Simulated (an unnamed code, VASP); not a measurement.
**NiS2: VASP beside the unnamed code**

One calculation is typed for both programs; each brings its own data sets. How far apart do they land? Of the first pair: The structure shown is the start of the unnamed-code relaxation below; VASP solves that cell, so the two are compared at the walk's first step.

Program: the unnamed code. Level of theory: plane waves, with VASP 6.6.1 beside it; PBEsol with D3(BJ). Results are calculated unless marked as measured.

## (1) Set-up

The cell holds 3 atoms: 2 S and 1 Ni. Its edges and angles: a = 3.313 Å, b = 3.313 Å, c = 17.360 Å, α = 90.0°, β = 90.0°, γ = 120.0°. It derives from NiS2. As first built, before any earlier steps moved the atoms or strained the cell (in the runner's words): kind sheets cut from a layered crystal; sheets 1. Vacuum lies along c.

## (2) the unnamed code: relaxation, PBEsol with D3(BJ)

The unnamed code runs on its default PAW (the set named soft_2) files.

The two programs are compared at the cell with which this relaxation starts, whose forces are those of its first step.

File input.yaml:

```yaml
crystal:
  lattice:
    - [3.313471208, 0.0, 0.0]
    - [-1.656735604, 2.86955024, 0.0]
    - [0.0, 0.0, 17.3601520702]
  atoms:
    - { symbol: S, position: [0.0, 0.0, 0.567976135] }
    - { symbol: Ni, position: [0.666666667, 0.333333333, 0.5], spin: 1.0 }
    - { symbol: S, position: [0.333333333, 0.666666667, 0.432023865] }
magnetization:
  spin_polarized: true
kpoints:
  mp_grid: { grid: [6, 6, 1] }
scf:
  occupations: { method: fermi_dirac, width: 0.02 }
  n_extra_bands: 8
hamiltonian:
  xc: pbesol
  pseudopotentials: { kind: paw }
  dispersion: d3bj
output:
  forces: true
  write_potential: true
  volumetric_format: []
relax:
  f_tol: 0.03
  max_steps: 45
  cell: { fix: [c, alpha, beta] }
```

The run is started by

```bash
$ dft run input.yaml --threads 4 --pin off --max-ram 12288MiB --backend cpu --events-out ev --progress --plain --runs-dir out
```

Numbers of over 12 decimals in the logs are rounded to 6 here.

What it wrote:

```text
scf.n_extra_bands = 8 over 15 filled bands (N_el = 30.0): the run solves 23 bands
Engine: dft, aarch64-unknown-linux-gnu
Pseudopotentials: kind: paw
Pseudopotential: S, paw, valence charge 6, recommended cutoff 420 eV (normal), S.paw
Pseudopotential: Ni, paw, valence charge 18, recommended cutoff 420 eV (normal), Ni.paw
Functional definition: PBEsol
  exchange = pbesol_x
  correlation = pbesol_c
Crystal: 3 atoms, lattice volume = 165.063 Å³
Basis set: ecut = 420 eV, 3311 PW (Γ), exchange–correlation on 48×48×240 points (8 copies of the dense FFT grid, shifted against one another)
Bands: 23, of which v1, the nominal top of the filled ones, is band 15 counted from 1 (14 counted from 0)
Symmetry: 12 space group operations
Space group: P-3m1 (ITA 164), of the structure as read, at distance tolerance 5.5e-5 Å
Magnetic group: BNS 164.85 (UNI 1315), of the structure as read, at distance tolerance 5.5e-5 Å
k-points: 7 of 36
Non-local potential: S, projectors of the file, l = 0: 2, l = 1: 2, l = 2: 2
Non-local potential: Ni, projectors of the file, l = 0: 3, l = 1: 2, l = 2: 3, l = 3: 1
PAW form: soft (Blöchl's): semilocal exchange-correlation on the pseudo side does not see the compensation charge
PAW frozen core: S, regenerated for the run's functional, and the local potential with it (the file was generated under x = pbe(κ = 0.804, μ = 0.219515), c = pbe(β = 0.066725))
PAW frozen core: Ni, regenerated for the run's functional, and the local potential with it (the file was generated under x = pbe(κ = 0.804, μ = 0.219515), c = pbe(β = 0.066725))
PAW one-centre angular grid: S, 110 points (default); XC on 64 Gauss nodes
PAW one-centre angular grid: Ni, 590 points (default); XC on 64 Gauss nodes
Initial density: superposition of atomic densities (neutral atoms: chi_scale 0, normalization atom)
Starting moments: Σ|m| = 1 μB on 1 of 3 sites
Initial wavefunctions: pseudopotential atomic-orbital guess
Functional: x = pbesol(κ = 0.804, μ = 0.123457), c = pbesol(β = 0.046)
SCF iter   1: F=—  HF=-7575.267836 eV  |F-HF|=—  |Δ(HF+E_count)|=         —  Δρ=3.84e-2 (↑3.84e-2 ↓2.09e-2)  dr2=1.42e0  dr2_m=6.95e-1  M=0.000 μB ∫|m|=0.748 μB  β_m=0.30  ethr=3.10e-3  ⟨swp⟩=10.1  Hψ=2101  notcnv=0  defer=2
Mixer restart at iter 1: flushing history
preconditioner: auto → none  [insulator: Δε(μ)=0.498 eV  Ē_g=11.072 eV  σ=0.020 eV  W_gap=1.00  n_scr=10 (ndim 8)  ℏωp=13.6 eV  f_vac=0.658  D(μ)=0.00/eV (n_scr^D=0)  ε∞_Penn≈2.5]
SCF iter   2: F=—  HF=-7574.753309 eV  |F-HF|=—  |Δ(HF+E_count)|=   5.15e-1  Δρ=3.32e-2 (↑9.17e-3 ↓3.32e-2)  dr2=1.58e0  dr2_m=4.57e-1  M=0.000 μB ∫|m|=0.621 μB  β_m=0.31  ethr=3.10e-3  ⟨swp⟩=2.0  Hψ=637  notcnv=0  defer=29
SCF iter   3: F=—  HF=-7575.624490 eV  |F-HF|=—  |Δ(HF+E_count)|=   8.71e-1  Δρ=2.32e-2 (↑2.32e-2 ↓1.16e-2)  dr2=3.52e-1  dr2_m=3.26e-1  M=0.000 μB ∫|m|=0.547 μB  β_m=0.30  ethr=3.10e-3  ⟨swp⟩=3.0  Hψ=658  notcnv=0  defer=28
SCF iter   4: F=—  HF=-7575.874778 eV  |F-HF|=—  |Δ(HF+E_count)|=   2.50e-1  Δρ=1.02e-2 (↑9.47e-3 ↓1.02e-2)  dr2=3.20e-2  dr2_m=1.37e-1  M=0.000 μB ∫|m|=0.365 μB  β_m=0.39  ethr=1.17e-3  ⟨swp⟩=2.0  Hψ=470  notcnv=0  defer=30
SCF iter   5: F=—  HF=-7576.107495 eV  |F-HF|=—  |Δ(HF+E_count)|=         —  Δρ=6.61e-3 (↑5.05e-3 ↓6.61e-3)  dr2=4.76e-3  dr2_m=4.86e-2  M=-0.000 μB ∫|m|=0.069 μB  β_m=0.39  ethr=1.07e-4  ⟨swp⟩=3.6  Hψ=709  notcnv=0  defer=30
SCF iter   6: F=—  HF=-7576.095289 eV  |F-HF|=—  |Δ(HF+E_count)|=   1.22e-2  Δρ=3.01e-3 (↑2.20e-3 ↓3.01e-3)  dr2=6.15e-3  dr2_m=6.03e-3  M=-0.000 μB ∫|m|=0.036 μB  β_m=0.54  ethr=1.59e-5  ⟨swp⟩=3.2  Hψ=699  notcnv=0  defer=27
SCF iter   7: F=—  HF=-7576.104359 eV  |F-HF|=—  |Δ(HF+E_count)|=   9.07e-3  Δρ=1.51e-3 (↑1.37e-3 ↓1.51e-3)  dr2=2.33e-4  dr2_m=2.91e-3  M=-0.000 μB ∫|m|=0.018 μB  β_m=0.63  ethr=1.59e-5  ⟨swp⟩=2.1  Hψ=516  notcnv=0  defer=27
SCF iter   8: F=—  HF=-7576.104838 eV  |F-HF|=—  |Δ(HF+E_count)|=   4.79e-4  Δρ=4.92e-4 (↑4.92e-4 ↓1.74e-4)  dr2=1.82e-4  dr2_m=1.50e-4  M=0.000 μB ∫|m|=0.004 μB  β_m=0.81  ethr=7.77e-7  ⟨swp⟩=2.5  Hψ=629  notcnv=0  defer=27
SCF iter   9: F=—  HF=-7576.104945 eV  |F-HF|=—  |Δ(HF+E_count)|=   1.07e-4  Δρ=4.05e-4 (↑1.77e-5 ↓4.05e-4)  dr2=2.59e-4  dr2_m=5.92e-5  M=0.000 μB ∫|m|=0.002 μB  β_m=0.79  ethr=6.06e-7  ⟨swp⟩=2.3  Hψ=474  notcnv=0  defer=27
[...]
SCF iter  11: F=—  HF=-7576.104978 eV  |F-HF|=—  |Δ(HF+E_count)|=   3.47e-6  Δρ=5.17e-6 (↑2.37e-6 ↓5.17e-6)  dr2=4.22e-8  dr2_m=1.69e-8  M=0.000 μB ∫|m|=0.000 μB  β_m=0.91  ethr=7.78e-8  ⟨swp⟩=2.4  Hψ=464  notcnv=0  defer=27
[...]
iter 1 solved again at ethr=9.17e-7 eV; its pass at ethr=3.10e-3 eV (dr2=2.75e-4 eV) is discarded
SCF iter   1: F=—  HF=-7576.124578 eV  |F-HF|=—  |Δ(HF+E_count)|=         —  Δρ=8.05e-6 (↑8.05e-6 ↓7.98e-6)  dr2=1.89e-7  dr2_m=1.20e-11  M=0.000 μB ∫|m|=0.000 μB  β_m=0.65  ethr=9.17e-7  ⟨swp⟩=3.8  Hψ=3097  notcnv=0
eigensolver tolerance schedule: the retry pair's looser diagonalisation over-reported the residual by 1457.93 of it (diagonalisation noise at 0.76 of the residual, at the tolerance the schedule requests for it); recorded, not acted on — ethr = c·dr2/N_el stays at c = 1.0e-1
preconditioner: auto → none  [insulator: Δε(μ)=0.763 eV  Ē_g=11.066 eV  σ=0.020 eV  W_gap=1.00  n_scr=10 (ndim 8)  ℏωp=13.7 eV  f_vac=0.668  D(μ)=0.00/eV (n_scr^D=0)  ε∞_Penn≈2.5]
SCF iter   2: F=—  HF=-7576.124542 eV  |F-HF|=—  |Δ(HF+E_count)|=   3.56e-5  Δρ=1.13e-5 (↑1.12e-5 ↓1.13e-5)  dr2=6.73e-7  dr2_m=4.17e-12  M=0.000 μB ∫|m|=0.000 μB  β_m=0.30  ethr=6.29e-10  ⟨swp⟩=3.4  Hψ=706  notcnv=0
SCF iter   3: F=—  HF=-7576.124542 eV  |F-HF|=—  |Δ(HF+E_count)|=   1.06e-7  Δρ=2.46e-6 (↑2.46e-6 ↓2.43e-6)  dr2=4.85e-9  dr2_m=5.47e-12  M=0.000 μB ∫|m|=0.000 μB  β_m=0.51  ethr=6.29e-10  ⟨swp⟩=2.0  Hψ=518  notcnv=0
SCF iter   4: F=—  HF=-7576.124542 eV  |F-HF|=—  |Δ(HF+E_count)|=   3.96e-8  Δρ=1.42e-6 (↑1.39e-6 ↓1.42e-6)  dr2=8.61e-9  dr2_m=5.83e-13  M=0.000 μB ∫|m|=0.000 μB  β_m=0.51  ethr=1.62e-11  ⟨swp⟩=2.9  Hψ=570  notcnv=0
SCF iter   5: F=—  HF=-7576.124542 eV  |F-HF|=—  |Δ(HF+E_count)|=   3.83e-9  Δρ=6.85e-7 (↑6.57e-7 ↓6.85e-7)  dr2=2.51e-9  dr2_m=4.12e-13  M=0.000 μB ∫|m|=0.000 μB  β_m=0.56  ethr=1.62e-11  ⟨swp⟩=2.1  Hψ=445  notcnv=0
SCF iter   6: F=—  HF=-7576.124542 eV  |F-HF|=—  |Δ(HF+E_count)|=   4.56e-9  Δρ=3.92e-7 (↑3.79e-7 ↓3.92e-7)  dr2=8.34e-10  dr2_m=9.06e-14  M=0.000 μB ∫|m|=0.000 μB  β_m=0.78  ethr=8.36e-12  ⟨swp⟩=2.3  Hψ=453  notcnv=0
SCF iter   7: F=—  HF=-7576.124542 eV  |F-HF|=—  |Δ(HF+E_count)|=   3.51e-9  Δρ=1.50e-7 (↑1.50e-7 ↓1.50e-7)  dr2=6.20e-11  dr2_m=3.83e-14  M=0.000 μB ∫|m|=0.000 μB  β_m=0.79  ethr=2.78e-12  ⟨swp⟩=3.1  Hψ=584  notcnv=0
SCF iter   8: F=-7576.124542 eV  HF=-7576.124542 eV  |F-HF|=2.46e-11  |Δ(HF+E_count)|=  3.91e-11  Δρ=5.35e-8 (↑5.35e-8 ↓5.22e-8)  dr2=2.25e-11  dr2_m=6.42e-15  M=-0.000 μB ∫|m|=0.000 μB  ethr=1.00e-12  ⟨swp⟩=7.6  Hψ=1835  notcnv=0
the starting moments were not kept: the SCF closed with an absolute magnetisation of 5.3e-8 μB, where they sum to 1 μB in size (1 site). That is at most 0.1 of that sum. Measured as dr2_m measures the in/out step, that magnetisation stands 2.7e-16 eV from none, at or under the dr2_threshold of 3.0e-11 eV: it is no larger than a step whose dr2_m would equal this threshold.
SCF 4 converged in 8 iterations: F = -7576.124542 eV  dr2 = 2.25e-11
relax step   4: F+E_penalty+E_count = -7576.12454237 eV  Δ(F+E_penalty+E_count) = +1.404e-4 eV  max|allowed force component| = 1.198e-2 eV/Å  Δτ_max = 0.0000 Å  P = +0.026 GPa  Ω = 161.961 Å³  fix = [c, alpha, beta]  reactions: c +0.021 GPa  stress off target by 2.87e-2 GPa on what of the cell is left free  SCF on the basis re-selected at this cell (its energy is not comparable with the rows above)  (8 SCF iters)
basis re-selected at this cell: Δ(F+E_penalty+E_count) = +1.404e-4 eV, ΔP = +0.000 GPa vs the last step (what re-selecting the basis moved, of the pressure what is left beyond the Pulay correction that the steps carried, after the strain that the cell walked since its last selection, with what the two solves' SCF thresholds leave and, on support functions, any second-order correction that the steps lacked; it is no m [...]
WARN: The input density's exchange-correlation potential varies sharply where the density is thin. Do not read a vacuum level from v_tot or v_xc, or from such a field of the output density. On a cell that repeats whose density bears no net charge and no dipole along the vacuum's axis use v_es (v_loc + v_h of the components); under efield.dipole_correction with no amplitude use v_es + v_field, which holds any external [...]
SCF converged after 8 iterations
Magnetization: -0.0000 μB (15.0000 up, 15.0000 down)
Absolute magnetization: 0.0000 μB (∫|ρ↑−ρ↓|, with the PAW one-centre terms)
Spin contamination: 0.0000 ħ² per cell (⟨S²⟩ above its minimum at these occupations)
Per-site moments (μB) at R_I (Å): [(-4.55713226836057e-9, 0.916722), (1.1366611889630367e-8, 0.916722), (-4.557132406168523e-9, 0.916722)]
Free energy (F): -7576.124542 eV
Harris-Foulkes:  -7576.124542 eV  (|F-HF|=2.46e-11)
Internal energy: -7576.124542 eV  (E = F + TS)
E sigma→0 (E₀):  -7576.124542 eV
Fermi energy:    -0.919559 eV
--- Per-component energies (eV) ---
  E_band       = -742.615901
  E_kinetic    = 495.971014
  E_local      = -21936.703135  (includes V_loc(G=0)·N_el)
  E_nonlocal   = 688.305667
  E_hartree    = 10409.218367
  E_xc         = -277.166096
  E_vxc        = -284.637429  (∫ρ·V_xc dr)
  E_paw        = -2758.110754  (= ΣΔE_a)
  E_vpaw       = -523.989858  (= ΣTr[D̂ρ^β])
  E_aug_tail   = 0.000553  (compensation charges beyond the density's cutoff)
  E_ewald      = 5802.559769
  E_disp       = -0.521114  (pairwise vdW)
  E_core_change = 0.321187  (= ΣΔE_core)
  E_smearing   = -0.000000  (= −TS)
  E_closure    = -0.000000  (closes the sum)
  Σ components = -7576.124542   (vs F -7576.124542, Δ=0.00e0)
--- Forces (eV/Å), atoms counted from 1 ---
  atom   1  S     -0.00000000     0.00000000     0.01197768
  atom   2  Ni     0.00000000    -0.00000000     0.00000000
  atom   3  S      0.00000000     0.00000000    -0.01197768
  max |Σ_I F_I| component: 6.73e-29 eV/Å
--- Stress (GPa, compression-positive) ---
        0.028657       0.000000       0.000000
        0.000000       0.028657       0.000000
        0.000000       0.000000       0.020854
  P = ⅓ Tr σ = 0.0261 GPa (0.261 kbar)
--- Band table (eV; the first three rows and the last of 14) ---
  k-point 0 ↑: bands = [... 11 lower, -2.7641, -2.1785, -1.2784, -1.2784, 0.6605, 0.6605, 3.8728, 4.0528, ... 4 higher]
  k-point 1 ↑: bands = [... 11 lower, -3.1672, -2.1380, -1.7234, -1.6604, -0.5108, 0.4864, 4.3819, 4.5567, ... 4 higher]
  k-point 2 ↑: bands = [... 11 lower, -3.5637, -3.1173, -2.6668, -2.3982, -0.3435, 0.4221, 4.2623, 5.4083, ... 4 higher]
  k-point 6 ↓: bands = [... 11 lower, -4.5033, -3.7290, -2.8361, -2.8361, -0.4973, -0.4973, 5.6138, 7.3324, ... 4 higher]
--- Relaxed structure (3 steps of the walk, 3 accepted, 1 SCFs on fresh bases) ---
  F+E_penalty+E_count = -7576.12454237 eV   max|allowed force component| = 1.198e-2 eV/Å   (the final SCF, on the basis selected at the relaxed cell)
  cell:  # Å, volume = 161.9607 Å³
    - [3.282183, 0, 0]
    - [-1.641091, 2.842454, 0]
    - [0, 0, 17.3601520702]
  atoms:
    - { symbol: S, position: [-7.373868735572454e-19, 0, 0.566878] }
    - { symbol: Ni, position: [0.666667, 0.333333, 0.500000] }
    - { symbol: S, position: [0.333333, 0.666667, 0.433122] }
```

Run time: 5.2 s. Hardware: 4 threads of Arm Neoverse V1, shared host; peak memory 0.45 GiB.

(Part 1 of 2 ends here.)

[Lines on the potential files, build, host, timing and source positions are cut from VASP's logs without a mark.]

[Logs are printed without paths, hosts, clocks, repeated set-up lines and the standing remarks that a program may print on its own settings, such as how far it seeks lower states.]

[Hosts, paths, dates, database ids (printed as entryN), source tags and the programs' standing remarks are cut or masked in the printed files.]

[VASP runs that did not converge can be left out without a line of their own.]
